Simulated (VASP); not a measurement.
# Lu3Cd (Pm-3m) in VASP: further runs, part 2 of 2

VASP 6.6.1.

### Step 3. Relaxation of volume and atoms at fixed shape, r2SCAN

This run uses another cell than the first one, of 26.98 Å³/atom, 1.029 times its volume.

The input, POSCAR:

```
Lu3Cd
1.0
    4.7609010000      0.0000000000      0.0000000000
    0.0000000000      4.7609010000      0.0000000000
    0.0000000000      0.0000000000      4.7609010000
Lu Cd
3 1
Direct
    0.0000000000      0.5000000000      0.5000000000
    0.5000000000      0.0000000000      0.5000000000
    0.5000000000      0.5000000000      0.0000000000
    0.0000000000      0.0000000000      0.0000000000
```

The input, INCAR.step1:

```
PREC     = Accurate       # precision mode
ENCUT    = 600            # plane-wave cutoff, eV
ISMEAR   = -1             # smearing method
SIGMA    = 0.1            # smearing width, eV
LREAL    = F              # projectors in reciprocal space
LASPH    = T              # aspherical terms in the spheres
NELM     = 100            # most SCF steps
GGA      = PE             # functional
ALGO     = Normal         # electronic algorithm
EDIFF    = 1E-4           # SCF threshold, eV
LWAVE    = T              # write WAVECAR
LCHARG   = F              # write CHGCAR
```

The input, INCAR.step2:

```
PREC     = Accurate       # precision mode
ENCUT    = 600            # plane-wave cutoff, eV
EDIFF    = 1E-7           # SCF threshold, eV
ISMEAR   = -1             # smearing method
SIGMA    = 0.1            # smearing width, eV
LREAL    = F              # projectors in reciprocal space
LASPH    = T              # aspherical terms in the spheres
NELM     = 100            # most SCF steps
ALGO     = Normal         # electronic algorithm
ISIF     = 8              # what is computed and relaxed
LWAVE    = F              # write WAVECAR
LCHARG   = F              # write CHGCAR
METAGGA  = R2SCAN         # meta-GGA
LMIXTAU  = T            
IBRION   = 2              # ionic algorithm
NSW      = 60             # ionic steps
EDIFFG   = -0.03          # ionic threshold
ISTART   = 1
```

The input, KPOINTS:

```
regular mesh
0
Gamma
  5 5 5
```

Potentials or basis: VASP PAW PBE potentials, release 64 (Lu, Cd).

On the command line:

```sh
$ cat potpaw_PBE.64/Lu/POTCAR potpaw_PBE.64/Cd/POTCAR > POTCAR
$ cp INCAR.step1 INCAR
$ mpirun -np 1 vasp_std > vasp.out
$ cp INCAR.step2 INCAR
$ mpirun -np 1 vasp_std > vasp.out
```

OUTCAR:

```text
PREC = Accurate
   ENCUT = 600
   EDIFF = 1E-7
   ISMEAR = -1
   LREAL = F
   LASPH = T
   NELM = 100
   ISIF = 8
   METAGGA = R2SCAN
   IBRION = 2
   NSW = 60
   EDIFFG = -0.03
   ISTART = 1

 ion  position               nearest neighbor table
   1  0.000  0.500  0.500-   2 3.37   3 3.37   4 3.37   3 3.37   4 3.37   2 3.37   4 3.37   4 3.37
                             2 3.37   3 3.37   3 3.37   2 3.37
   2  0.500  0.000  0.500-   1 3.37   3 3.37   4 3.37   3 3.37   4 3.37   1 3.37   3 3.37   3 3.37
                             1 3.37   4 3.37   4 3.37   1 3.37
   3  0.500  0.500  0.000-   1 3.37   2 3.37   4 3.37   1 3.37   2 3.37   2 3.37   4 3.37   2 3.37
                             1 3.37   4 3.37   1 3.37   4 3.37
   4  0.000  0.000  0.000-   1 3.37   2 3.37   3 3.37   1 3.37   2 3.37   1 3.37   3 3.37   1 3.37
                             2 3.37   3 3.37   2 3.37   3 3.37

  LATTYP: Found a simple cubic cell.
 ALAT       =     4.7609010000

  Lattice vectors:

[... 176 lines left out ...]
  Total       -0.7901525     -0.7901525     -0.7901525     -0.0000000      0.0000000     -0.0000000
  in kB      -11.7315137    -11.7315137    -11.7315137     -0.0000000      0.0000000     -0.0000000
  external PRESSURE =     -11.7315137 kB  Pullay stress =       0.0000000 kB
[... 63 lines left out ...]
--------------------------------------- Ionic step        3  -------------------------------------------

 number of electron      86.9999967 magnetization

 Free energy of the ion-electron system (eV)
  ---------------------------------------------------
  ext. energy  EPLUGINS =         0.00000000
  ---------------------------------------------------
  free energy    TOTEN  =      -134.72446180 eV

  energy without entropy =     -134.59403946  energy(sigma->0) =     -134.65925063

 E-fermi :   2.4469     XC(G=0): -11.8445

 val. band max:        2.3594123699   @ k =   0.2000   0.2000   0.0000
 cond. band min:       2.4548620569   @ k =   0.2000   0.0000   0.0000
 fundamental gap:      0.0954496870
 Fermi energy:         2.4468849905

 k-point     1 :       0.0000    0.0000    0.0000
  band No.  band energies     occupation
      1     -55.7306      2.00000
      2     -55.6824      2.00000
      3     -55.6824      2.00000
      4     -25.9565      2.00000
      5     -25.9565      2.00000
      6     -25.9565      2.00000
[... 570 lines left out ...]
  FREE ENERGIE OF THE ION-ELECTRON SYSTEM (eV)
  ---------------------------------------------------
  free  energy   TOTEN  =      -134.7244618041 eV

  energy  without entropy=     -134.5940394625  energy(sigma->0) =     -134.65925063

 reached required accuracy - stopping structural energy minimisation
```

OSZICAR.step1:

```text
N       E                     dE             d eps       ncg     rms          rms(c)
DAV:   1     0.965891761393E+03    0.96589E+03   -0.33003E+04  1472   0.605E+03
DAV:   2     0.136072905604E+03   -0.82982E+03   -0.79206E+03  1368   0.106E+03
DAV:   3     0.366685315739E+01   -0.13241E+03   -0.12880E+03  1120   0.248E+02
DAV:   4    -0.140766272637E+02   -0.17743E+02   -0.17489E+02  1608   0.698E+01
DAV:   5    -0.150836940324E+02   -0.10071E+01   -0.10029E+01  1624   0.144E+01    0.717E+00
DAV:   6    -0.147308751158E+02    0.35282E+00   -0.18326E+00  1512   0.985E+00    0.362E+00
DAV:   7    -0.146810158195E+02    0.49859E-01   -0.18702E-01  1528   0.245E+00    0.144E+00
DAV:   8    -0.146712259726E+02    0.97898E-02   -0.44863E-02  1608   0.130E+00    0.216E-01
DAV:   9    -0.146717735501E+02   -0.54758E-03   -0.23219E-03  1408   0.272E-01    0.146E-01
DAV:  10    -0.146719786464E+02   -0.20510E-03   -0.64809E-04  1316   0.162E-01    0.322E-02
DAV:  11    -0.146719784849E+02    0.16142E-06   -0.81382E-05   656   0.703E-02
   1 F= -.14671978E+02 E0= -.14591900E+02  d E =-.160157E+00
```

Wall time 31 min (1 thread of Oxide Virtual Turin-like, shared host); peak memory 0.26 GiB.

What came out:

- Free energy: -134.7245 eV
- Relaxed volume: 26.41 Å³/atom
- Relaxed cell: a = 4.727 Å, b = 4.727 Å, c = 4.727 Å, α = 90.00°, β = 90.00°, γ = 90.00°
- Space group after relaxing (to 0.05 Å): Pm-3m (No. 221)
- Energy gained by relaxing: 1.9 meV/atom
- Ionic steps: 3
- Pressure after relaxing: -0.1 GPa

The path:
```tsv
step	energy change (eV)	largest force (eV/Å)	pressure (GPa)	volume (Å³)
1	0.0000	0.0000	-1.17	107.91
2	-0.0069	0.0000	0.25	104.86
3	-0.0078	0.0000	-0.12	105.64
```

Final structure:
```xyz
4
Lattice="4.7272 0.0000 0.0000 0.0000 4.7272 0.0000 0.0000 0.0000 4.7272" Properties=species:S:1:pos:R:3 pbc="T T T"
Lu    0.0000    2.3636    2.3636
Lu    2.3636    0.0000    2.3636
Lu    2.3636    2.3636    0.0000
Cd    0.0000    0.0000    0.0000
```

Levels at points of the mesh, in eV from the Fermi level:
| k point | band 41 | band 42 | band 43 | band 44 | band 45 | band 46 |
| --- | --- | --- | --- | --- | --- | --- |
| (0.00, 0.00, 0.00) | -0.63 | -0.63 | -0.10 | -0.10 | -0.10 | 1.25 |

Caveat: the PAW data sets were made with another functional, which shifts forces and pressure a little; spin-orbit coupling is left out, which moves the levels of the heavy elements.
